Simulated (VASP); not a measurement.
# Dielectric function of Ba2HN, part 2 of 3

Wanted: where Ba2HN absorbs light, and how strongly it screens. The cell has space group R-3m. The start is a cell from a database of measured crystal structures.

VASP 6.6.1, plane waves and PAW; the level of theory is named at each step.

So far. Step 2 (Ground state): The cell has a gap of 1.21 eV on this mesh. Spin-orbit coupling is left out, which can shift or reorder these edges. Forces of up to 0.066 eV/Å remain in these settings.

## Step 4: Static response with local fields

Level of this step: PBE; plane waves and PAW (Ba_sv_GW, N, H) (VASP).

Perturbation theory (LEPSILON) gives the dielectric tensor with local fields, and the Born charges.

Contents of INCAR:

```
SYSTEM = Ba2HN
PREC = Accurate
ENCUT = 520
EDIFF = 1E-08
NELM = 100
ISMEAR = 0
SIGMA = 0.01
LREAL = .FALSE.
ALGO = Normal
GGA = PE
NBANDS = 19
LWAVE = .FALSE.
LCHARG = .FALSE.
KPAR = 4
LEPSILON = .TRUE.
```

Contents of POSCAR:

```
Ba2HN
1.0
    2.0130000000      1.1622060919      6.8310000000
   -2.0130000000      1.1622060919      6.8310000000
    0.0000000000     -2.3244121838      6.8310000000
Ba N H
2 1 1
Direct
    0.7599600000      0.7599600000      0.7599600000
    0.2400400000      0.2400400000      0.2400400000
    0.5000000000      0.5000000000      0.5000000000
    0.0000000000      0.0000000000      0.0000000000
```

Contents of KPOINTS:

```
Automatic mesh
0
Gamma
9 9 9
0 0 0
```

Potentials, in the order of the species: Ba_sv_GW, N and H (PBE family, release 64).

Command:

```bash
mpirun -np 4 vasp_std
```

What it wrote:

```text
[... set-up lines as in an earlier step ...]
 entering main loop
       N       E                     dE             d eps       ncg     rms          rms(c)
DAV:   1     0.299420684143E+03    0.29942E+03   -0.96192E+03  3230   0.124E+03
DAV:   2     0.152616791381E+02   -0.28416E+03   -0.27785E+03  5158   0.469E+02
DAV:   3    -0.251299172971E+02   -0.40392E+02   -0.39061E+02  5641   0.186E+02
DAV:   4    -0.266490268527E+02   -0.15191E+01   -0.15159E+01  5588   0.459E+01
DAV:   5    -0.266650818890E+02   -0.16055E-01   -0.16048E-01  5732   0.590E+00    0.127E+01
DAV:   6    -0.203816958322E+02    0.62834E+01   -0.47835E+01  3710   0.304E+01    0.672E+00
DAV:   7    -0.203877566539E+02   -0.60608E-02   -0.83270E+00  5061   0.228E+01    0.456E+00
DAV:   8    -0.203074228647E+02    0.80334E-01   -0.49046E-01  3647   0.399E+00    0.176E+00
DAV:   9    -0.202865140186E+02    0.20909E-01   -0.13376E-01  5132   0.260E+00    0.399E-01
DAV:  10    -0.202901092256E+02   -0.35952E-02   -0.84747E-03  3946   0.735E-01    0.170E-01
DAV:  11    -0.202909202899E+02   -0.81106E-03   -0.17163E-03  5044   0.302E-01    0.734E-02
DAV:  12    -0.202909654056E+02   -0.45116E-04   -0.16531E-04  4513   0.100E-01    0.342E-02
DAV:  13    -0.202909966486E+02   -0.31243E-04   -0.63507E-05  4032   0.504E-02    0.673E-03
DAV:  14    -0.202909975689E+02   -0.92024E-06   -0.70970E-06  5507   0.199E-02    0.510E-03
DAV:  15    -0.202909987404E+02   -0.11716E-05   -0.83487E-06  3782   0.133E-02    0.345E-03
DAV:  16    -0.202909984255E+02    0.31497E-06   -0.22773E-06  5279   0.101E-02    0.152E-03
DAV:  17    -0.202909983432E+02    0.82278E-07   -0.10772E-07  4016   0.218E-03    0.540E-04
DAV:  18    -0.202909983317E+02    0.11461E-07   -0.10886E-08  3812   0.932E-04    0.137E-04
DAV:  19    -0.202909983243E+02    0.73840E-08   -0.29238E-09  2358   0.779E-04
   1 F= -.20290998E+02 E0= -.20290998E+02  d E =-.157968E-12
 Linear response reoptimize wavefunctions to high precision
DAV:   1    -0.202909983319E+02   -0.75347E-08   -0.11892E-09  2741   0.614E-04
DAV:   2    -0.202909983319E+02   -0.31832E-10   -0.49974E-10  2338   0.458E-04
 Linear response G [H, r] |phi>, progress :
  Direction:   1
       N       E                     dE             d eps       ncg     rms
RMM:   1    -0.103465757322E+03   -0.10347E+03    0.43495E+02  5032   0.165E+02
RMM:   2    -0.102684188272E+03    0.78157E+00   -0.65778E+01  6484   0.355E+01
RMM:   3    -0.103798514664E+03   -0.11143E+01   -0.12684E+01  7179   0.875E+00
RMM:   4    -0.103877991367E+03   -0.79477E-01   -0.10106E+00  7114   0.234E+00
RMM:   5    -0.103888556781E+03   -0.10565E-01   -0.18474E-01  7120   0.817E-01
RMM:   6    -0.103890428516E+03   -0.18717E-02   -0.20136E-02  7172   0.270E-01
RMM:   7    -0.103890646666E+03   -0.21815E-03   -0.37847E-03  7070   0.106E-01
RMM:   8    -0.103890687980E+03   -0.41314E-04   -0.51981E-04  6994   0.415E-02
RMM:   9    -0.103890695824E+03   -0.78441E-05   -0.15037E-04  6810   0.206E-02
RMM:  10    -0.103890695703E+03    0.12111E-06   -0.61281E-05  6857   0.123E-02
RMM:  11    -0.103890698238E+03   -0.25349E-05   -0.73171E-05  6716   0.958E-03
RMM:  12    -0.103890696704E+03    0.15337E-05   -0.55094E-05  6692   0.867E-03
RMM:  13    -0.103890698557E+03   -0.18534E-05   -0.72709E-05  6715   0.841E-03
RMM:  14    -0.103890696949E+03    0.16077E-05   -0.61284E-05  6862   0.835E-03
RMM:  15    -0.103890697250E+03   -0.30017E-06   -0.71130E-05  6955   0.833E-03
 Linear response G [H, r] |phi>, progress :
  Direction:   2
       N       E                     dE             d eps       ncg     rms
RMM:   1    -0.102274919050E+03   -0.10227E+03    0.44490E+02  5066   0.165E+02
RMM:   2    -0.102808743125E+03   -0.53382E+00   -0.68773E+01  6537   0.355E+01
RMM:   3    -0.103729479985E+03   -0.92074E+00   -0.12653E+01  7182   0.873E+00
RMM:   4    -0.103801749902E+03   -0.72270E-01   -0.10534E+00  7136   0.237E+00
RMM:   5    -0.103812065448E+03   -0.10316E-01   -0.18232E-01  7073   0.825E-01
RMM:   6    -0.103814078316E+03   -0.20129E-02   -0.21526E-02  7231   0.287E-01
RMM:   7    -0.103814343205E+03   -0.26489E-03   -0.38755E-03  7143   0.112E-01
RMM:   8    -0.103814393295E+03   -0.50090E-04   -0.52984E-04  7081   0.437E-02
RMM:   9    -0.103814401158E+03   -0.78625E-05   -0.12465E-04  6880   0.213E-02
RMM:  10    -0.103814403081E+03   -0.19227E-05   -0.49083E-05  6859   0.127E-02
RMM:  11    -0.103814403651E+03   -0.57088E-06   -0.40628E-05  6770   0.989E-03
RMM:  12    -0.103814403590E+03    0.61281E-07   -0.36519E-05  6750   0.897E-03
RMM:  13    -0.103814403719E+03   -0.12896E-06   -0.37477E-05  6764   0.871E-03
RMM:  14    -0.103814403314E+03    0.40551E-06   -0.32291E-05  6872   0.865E-03
RMM:  15    -0.103814403284E+03    0.29680E-07   -0.31915E-05  6995   0.864E-03
 Linear response G [H, r] |phi>, progress :
  Direction:   3
       N       E                     dE             d eps       ncg     rms
RMM:   1    -0.102573579765E+03   -0.10257E+03    0.45064E+02  5057   0.165E+02
RMM:   2    -0.102603714422E+03   -0.30135E-01   -0.67176E+01  6359   0.353E+01
RMM:   3    -0.103782203155E+03   -0.11785E+01   -0.13181E+01  7223   0.908E+00
RMM:   4    -0.103870724858E+03   -0.88522E-01   -0.10522E+00  7136   0.236E+00
RMM:   5    -0.103879704240E+03   -0.89794E-02   -0.16992E-01  7100   0.795E-01
RMM:   6    -0.103881384945E+03   -0.16807E-02   -0.16896E-02  7180   0.262E-01
RMM:   7    -0.103881579005E+03   -0.19406E-03   -0.29240E-03  7061   0.101E-01
RMM:   8    -0.103881616161E+03   -0.37156E-04   -0.41099E-04  6909   0.412E-02
RMM:   9    -0.103881621371E+03   -0.52094E-05   -0.10260E-04  6759   0.211E-02
RMM:  10    -0.103881621790E+03   -0.41928E-06   -0.38177E-05  6705   0.135E-02
RMM:  11    -0.103881623064E+03   -0.12739E-05   -0.40789E-05  6639   0.110E-02
RMM:  12    -0.103881623429E+03   -0.36510E-06   -0.42220E-05  6618   0.102E-02
RMM:  13    -0.103881623302E+03    0.12703E-06   -0.40396E-05  6661   0.995E-03
RMM:  14    -0.103881623209E+03    0.93244E-07   -0.39454E-05  6785   0.988E-03
RMM:  15    -0.103881623310E+03   -0.10098E-06   -0.40314E-05  6880   0.988E-03
 Linear response to external field (no local field effect), progress :
  Direction:   1
       N       E                     dE             d eps       ncg     rms          rms(c)
RMM:   1    -0.525338542903E+00   -0.52534E+00    0.15207E+00  4003   0.137E+01
RMM:   2    -0.165884664679E+01   -0.11335E+01   -0.50753E-01  6189   0.294E+00
RMM:   3    -0.167629113556E+01   -0.17444E-01   -0.63711E-02  6823   0.735E-01
RMM:   4    -0.167770808388E+01   -0.14169E-02   -0.68227E-03  6912   0.191E-01
RMM:   5    -0.167798463244E+01   -0.27655E-03   -0.92901E-04  6974   0.618E-02
[...]
dielectric tensor                  component  1 :     7.333    -0.148     0.317
 Linear response to external field (no local field effect), progress :
  Direction:   2
       N       E                     dE             d eps       ncg     rms          rms(c)
RMM:   1    -0.522429785485E+00   -0.52243E+00    0.15639E+00  3934   0.138E+01
RMM:   2    -0.160793254833E+01   -0.10855E+01   -0.52894E-01  6221   0.296E+00
RMM:   3    -0.162344857168E+01   -0.15516E-01   -0.66259E-02  6875   0.739E-01
RMM:   4    -0.162500624501E+01   -0.15577E-02   -0.73001E-03  7001   0.197E-01
RMM:   5    -0.162529481461E+01   -0.28857E-03   -0.98845E-04  7004   0.644E-02
RMM:   6    -0.162533032306E+01   -0.35508E-04   -0.13076E-04  6699   0.224E-02
RMM:   7    -0.162533607092E+01   -0.57479E-05   -0.21918E-05  5778   0.858E-03
RMM:   8    -0.162533696943E+01   -0.89851E-06   -0.31734E-06  5390   0.353E-03
RMM:   9    -0.162533713854E+01   -0.16911E-06   -0.74745E-07  5211   0.172E-03
RMM:  10    -0.162533716765E+01   -0.29108E-07   -0.26362E-07  5194   0.104E-03
RMM:  11    -0.162533717355E+01   -0.58996E-08   -0.22421E-07  5145   0.819E-04
RMM:  12    -0.162533718491E+01   -0.11365E-07   -0.31792E-07  5034   0.737E-04
RMM:  13    -0.162533718606E+01   -0.11504E-08   -0.32206E-07  4955   0.716E-04
RMM:  14    -0.162533718803E+01   -0.19689E-08   -0.33576E-07  4817   0.716E-04
RMM:  15    -0.162533719447E+01   -0.64347E-08   -0.40368E-07  4734   0.720E-04
 change of polarisation eV/A/(eV/A) component  2 :    -0.078     3.251     0.129
 dielectric tensor                  component  2 :    -0.148     7.134     0.244
 Linear response to external field (no local field effect), progress :
  Direction:   3
       N       E                     dE             d eps       ncg     rms          rms(c)
RMM:   1    -0.624564676600E+00   -0.62456E+00    0.61866E-01  4102   0.131E+01
RMM:   2    -0.163426261050E+01   -0.10097E+01   -0.50371E-01  6179   0.287E+00
RMM:   3    -0.165328113897E+01   -0.19019E-01   -0.66528E-02  6897   0.719E-01
RMM:   4    -0.165487428511E+01   -0.15931E-02   -0.65798E-03  7005   0.187E-01
RMM:   5    -0.165513974777E+01   -0.26546E-03   -0.81676E-04  6995   0.597E-02
RMM:   6    -0.165516901995E+01   -0.29272E-04   -0.10468E-04  6489   0.204E-02
RMM:   7    -0.165517369392E+01   -0.46740E-05   -0.17306E-05  5701   0.773E-03
RMM:   8    -0.165517434994E+01   -0.65602E-06   -0.25786E-06  5308   0.322E-03
RMM:   9    -0.165517446832E+01   -0.11838E-06   -0.80986E-07  5220   0.167E-03
RMM:  10    -0.165517447655E+01   -0.82250E-08   -0.30524E-07  5155   0.111E-03
RMM:  11    -0.165517447897E+01   -0.24191E-08   -0.25472E-07  5110   0.921E-04
RMM:  12    -0.165517449086E+01   -0.11898E-07   -0.36295E-07  4982   0.860E-04
RMM:  13    -0.165517451355E+01   -0.22689E-07   -0.59843E-07  4907   0.838E-04
RMM:  14    -0.165517451856E+01   -0.50057E-08   -0.64317E-07  4795   0.859E-04
 change of polarisation eV/A/(eV/A) component  3 :     0.168     0.129     3.310
 dielectric tensor                  component  3 :     0.317     0.244     7.247
 Linear response to external field, progress :
  Direction:   1
       N       E                     dE             d eps       ncg     rms          rms(c)
RMM:   1    -0.528804103245E+00   -0.52880E+00    0.14931E+00  9590   0.137E+01
RMM:   2    -0.163445471345E+01   -0.11057E+01   -0.52441E-01 14953   0.294E+00    0.165E+00
RMM:   3    -0.161048953356E+01    0.23965E-01   -0.10524E-01 16519   0.162E+00    0.983E-01
RMM:   4    -0.170586110883E+01   -0.95372E-01   -0.83477E-02 16460   0.160E+00    0.236E-01
RMM:   5    -0.173770868166E+01   -0.31848E-01   -0.62452E-03 16401   0.410E-01    0.484E-02
RMM:   6    -0.174558080749E+01   -0.78721E-02   -0.57829E-04 16654   0.109E-01    0.229E-02
RMM:   7    -0.174838297940E+01   -0.28022E-02   -0.89393E-05 16674   0.445E-02    0.636E-03
RMM:   8    -0.174889152381E+01   -0.50854E-03   -0.14255E-05 16960   0.161E-02    0.249E-03
RMM:   9    -0.174909262710E+01   -0.20110E-03   -0.23547E-06 16678   0.616E-03    0.644E-04
RMM:  10    -0.174911436097E+01   -0.21734E-04   -0.71265E-07 17339   0.211E-03    0.371E-04
RMM:  11    -0.174914265145E+01   -0.28290E-04   -0.59072E-07 16999   0.122E-03    0.172E-04
RMM:  12    -0.174915267675E+01   -0.10025E-04   -0.49267E-07 16604   0.930E-04    0.458E-05
RMM:  13    -0.174914894756E+01    0.37292E-05   -0.64735E-07 14779   0.746E-04    0.250E-05
RMM:  14    -0.174914932281E+01   -0.37525E-06   -0.73938E-07 13267   0.710E-04    0.681E-06
 change of polarisation eV/A/(eV/A) component  1 :     3.154     0.003     0.130
 dielectric tensor                  component  1 :     6.952     0.006     0.245
 Linear response to external field, progress :
  Direction:   2
       N       E                     dE             d eps       ncg     rms          rms(c)
RMM:   1    -0.537531251044E+00   -0.53753E+00    0.14058E+00  9555   0.137E+01
RMM:   2    -0.163360167724E+01   -0.10961E+01   -0.51132E-01 15085   0.295E+00    0.165E+00
RMM:   3    -0.161045621018E+01    0.23145E-01   -0.10624E-01 16605   0.162E+00    0.983E-01
RMM:   4    -0.170576596140E+01   -0.95310E-01   -0.83720E-02 16506   0.160E+00    0.237E-01
RMM:   5    -0.173761274324E+01   -0.31847E-01   -0.61660E-03 16456   0.406E-01    0.490E-02
RMM:   6    -0.174561286574E+01   -0.80001E-02   -0.57675E-04 16671   0.110E-01    0.228E-02
RMM:   7    -0.174833492287E+01   -0.27221E-02   -0.87496E-05 16670   0.436E-02    0.647E-03
RMM:   8    -0.174883120756E+01   -0.49628E-03   -0.12926E-05 16867   0.150E-02    0.260E-03
RMM:   9    -0.174902086262E+01   -0.18966E-03   -0.24933E-06 17395   0.621E-03    0.147E-03
RMM:  10    -0.174912284461E+01   -0.10198E-03   -0.71058E-07 17201   0.316E-03    0.358E-04
RMM:  11    -0.174913328859E+01   -0.10444E-04   -0.29112E-07 17169   0.139E-03    0.169E-04
RMM:  12    -0.174915105657E+01   -0.17768E-04   -0.44694E-07 16882   0.979E-04    0.467E-05
RMM:  13    -0.174914880418E+01    0.22524E-05   -0.27165E-07 15464   0.762E-04    0.308E-05
RMM:  14    -0.174914961542E+01   -0.81124E-06   -0.37738E-07 13285   0.707E-04    0.115E-05
RMM:  15    -0.174914992783E+01   -0.31241E-06   -0.30471E-07 12542   0.693E-04    0.353E-06
 change of polarisation eV/A/(eV/A) component  2 :     0.004     3.154    -0.000
 dielectric tensor                  component  2 :     0.008     6.952    -0.000
 Linear response to external field, progress :
  Direction:   3
       N       E                     dE             d eps       ncg     rms          rms(c)
RMM:   1    -0.624564676600E+00   -0.62456E+00    0.61866E-01  4102   0.131E+01
RMM:   2    -0.163426098958E+01   -0.10097E+01   -0.50369E-01  6179   0.287E+00    0.187E+00
RMM:   3    -0.144656667832E+01    0.18769E+00   -0.13448E-01  6741   0.225E+00    0.107E+00
RMM:   4    -0.149223576145E+01   -0.45669E-01   -0.23022E-01  7249   0.196E+00    0.452E-01
RMM:   5    -0.153826452289E+01   -0.46029E-01   -0.14657E-02  6551   0.731E-01    0.148E-01
RMM:   6    -0.155227635570E+01   -0.14012E-01   -0.59457E-03  7050   0.314E-01    0.724E-02
RMM:   7    -0.155351461819E+01   -0.12383E-02   -0.58806E-04  6653   0.104E-01    0.118E-02
RMM:   8    -0.155392813581E+01   -0.41352E-03   -0.75027E-05  7198   0.283E-02    0.549E-03
RMM:   9    -0.155353436931E+01    0.39377E-03   -0.47254E-06  6739   0.136E-02    0.303E-03
RMM:  10    -0.155370920632E+01   -0.17484E-03    0.24512E-06  7021   0.498E-03    0.107E-03
RMM:  11    -0.155371699556E+01   -0.77892E-05    0.24937E-06  7177   0.243E-03    0.570E-04
RMM:  12    -0.155371425844E+01    0.27371E-05    0.96445E-06  6824   0.162E-03    0.135E-04
RMM:  13    -0.155371308872E+01    0.11697E-05    0.10126E-05  7200   0.939E-04    0.887E-05
RMM:  14    -0.155371075617E+01    0.23325E-05    0.93381E-06  6258   0.778E-04    0.343E-05
RMM:  15    -0.155371277650E+01   -0.20203E-05    0.53000E-06  5779   0.743E-04    0.251E-05
RMM:  16    -0.155371255944E+01    0.21706E-06    0.66609E-06  5448   0.731E-04    0.595E-06
 change of polarisation eV/A/(eV/A) component  3 :     0.228     0.100     2.798
 dielectric tensor                  component  3 :     0.430     0.190     6.280
 Born effective charges drift removed
```

It took 21 min on 4 MPI ranks of Intel Xeon 6975P-C (Granite Rapids), shared host; peak memory 4.9 GiB; 72 min of CPU time.

From OUTCAR (step 4):

```text
The static configuration has the point symmetry D_3d.

 Found     85 irreducible k-points:

   k-points           NKPTS =     85   k-points in BZ     NKDIM =     85   number of bands    NBANDS=     19

   NELECT =      26.0000    total number of electrons

  Total        0.0187870      0.0187870      0.2098614      0.0000000      0.0000000     -0.0000000
  in kB        0.3139108      0.3139108      3.5065554      0.0000000      0.0000000     -0.0000000
  external PRESSURE =       1.3781257 kB  Pullay stress =       0.0000000 kB

 POSITION                                       TOTAL-FORCE (eV/Angst)
 -----------------------------------------------------------------------------------
      0.00000      0.00000     15.57386         0.000000     -0.000000      0.065507
      0.00000      0.00000      4.91914         0.000000      0.000000     -0.065507
      0.00000      0.00000     10.24650         0.000000     -0.000000      0.000000
      0.00000      0.00000      0.00000         0.000000     -0.000000     -0.000000
 -----------------------------------------------------------------------------------
    total drift:                                0.000000      0.000000     -0.000000

 MACROSCOPIC STATIC DIELECTRIC TENSOR (including local field effects in DFT)
 ------------------------------------------------------
           6.952276     0.000000    -0.000000
           0.000000     6.952276     0.000000
           0.000000     0.000000     6.280483
 ------------------------------------------------------

 PIEZOELECTRIC TENSOR (including local field effects)  for field in x, y, z        (C/m^2)
          XX          YY          ZZ          XY          YZ          ZX
  --------------------------------------------------------------------------------
  x     0.00000     0.00000     0.00000     0.00000     0.00000     0.00000
  y     0.00000     0.00000     0.00000     0.00000     0.00000     0.00000
  z     0.00000     0.00000     0.00000     0.00000     0.00000     0.00000

 BORN EFFECTIVE CHARGES (including local field effects) (in |e|, cummulative output)
 ---------------------------------------------------------------------------------
 ion    1
    1     2.74835     0.00000     0.00000
    2     0.00000     2.74835    -0.00000
    3    -0.00000     0.00000     2.06527
 ion    2
    1     2.74835     0.00000     0.00000
    2     0.00000     2.74835    -0.00000
    3    -0.00000     0.00000     2.06527
 ion    3
    1    -4.16028     0.00000     0.00000
    2     0.00000    -4.16028    -0.00000
    3     0.00000     0.00000    -2.52273
 ion    4
    1    -1.33642     0.00000     0.00000
    2     0.00000    -1.33642    -0.00000
    3     0.00000     0.00000    -1.60781

[... 7 parts as in an earlier step ...]

[... 1 further part left out ...]
```

Energies printed during the response cycles are not total energies of the cell. The dielectric response converges more slowly with the mesh than energies do, so tensor and charges may still move on a finer one.

Numbers from this step:

- Fermi energy: 4.292 eV
- pressure: 0.1378 GPa

Electronic dielectric tensor with local fields:

```
6.95 0.00 0.00
0.00 6.95 0.00
0.00 0.00 6.28
```

Born effective charge (e), principal values of the symmetric part by kind of site:

| atom | atoms with these values | low | middle | high | mean |
| --- | --- | --- | --- | --- | --- |
| Ba1 | 2 | 2.07 | 2.75 | 2.75 | 2.52 |
| N3 | 1 | -4.16 | -4.16 | -2.52 | -3.61 |
| H4 | 1 | -1.61 | -1.34 | -1.34 | -1.43 |

In full for H4:

```
-1.34  0.00  0.00
 0.00 -1.34  0.00
 0.00  0.00 -1.61
```

The mean electronic (clamped-ion) dielectric constant is 6.73. No finer mesh was run, so at a direct gap of this size the value isn't shown to be converged.

(Continued in part 3 of 3.)

[Lines on the potential files, build, host, timing and source positions are cut from VASP's logs without a mark.]

[Logs are printed without paths, hosts, clocks, repeated set-up lines and the standing remarks that a program may print on its own settings, such as how far it seeks lower states.]

[Hosts, paths, dates, database ids (printed as entryN), source tags and the programs' standing remarks are cut or masked in the printed files.]
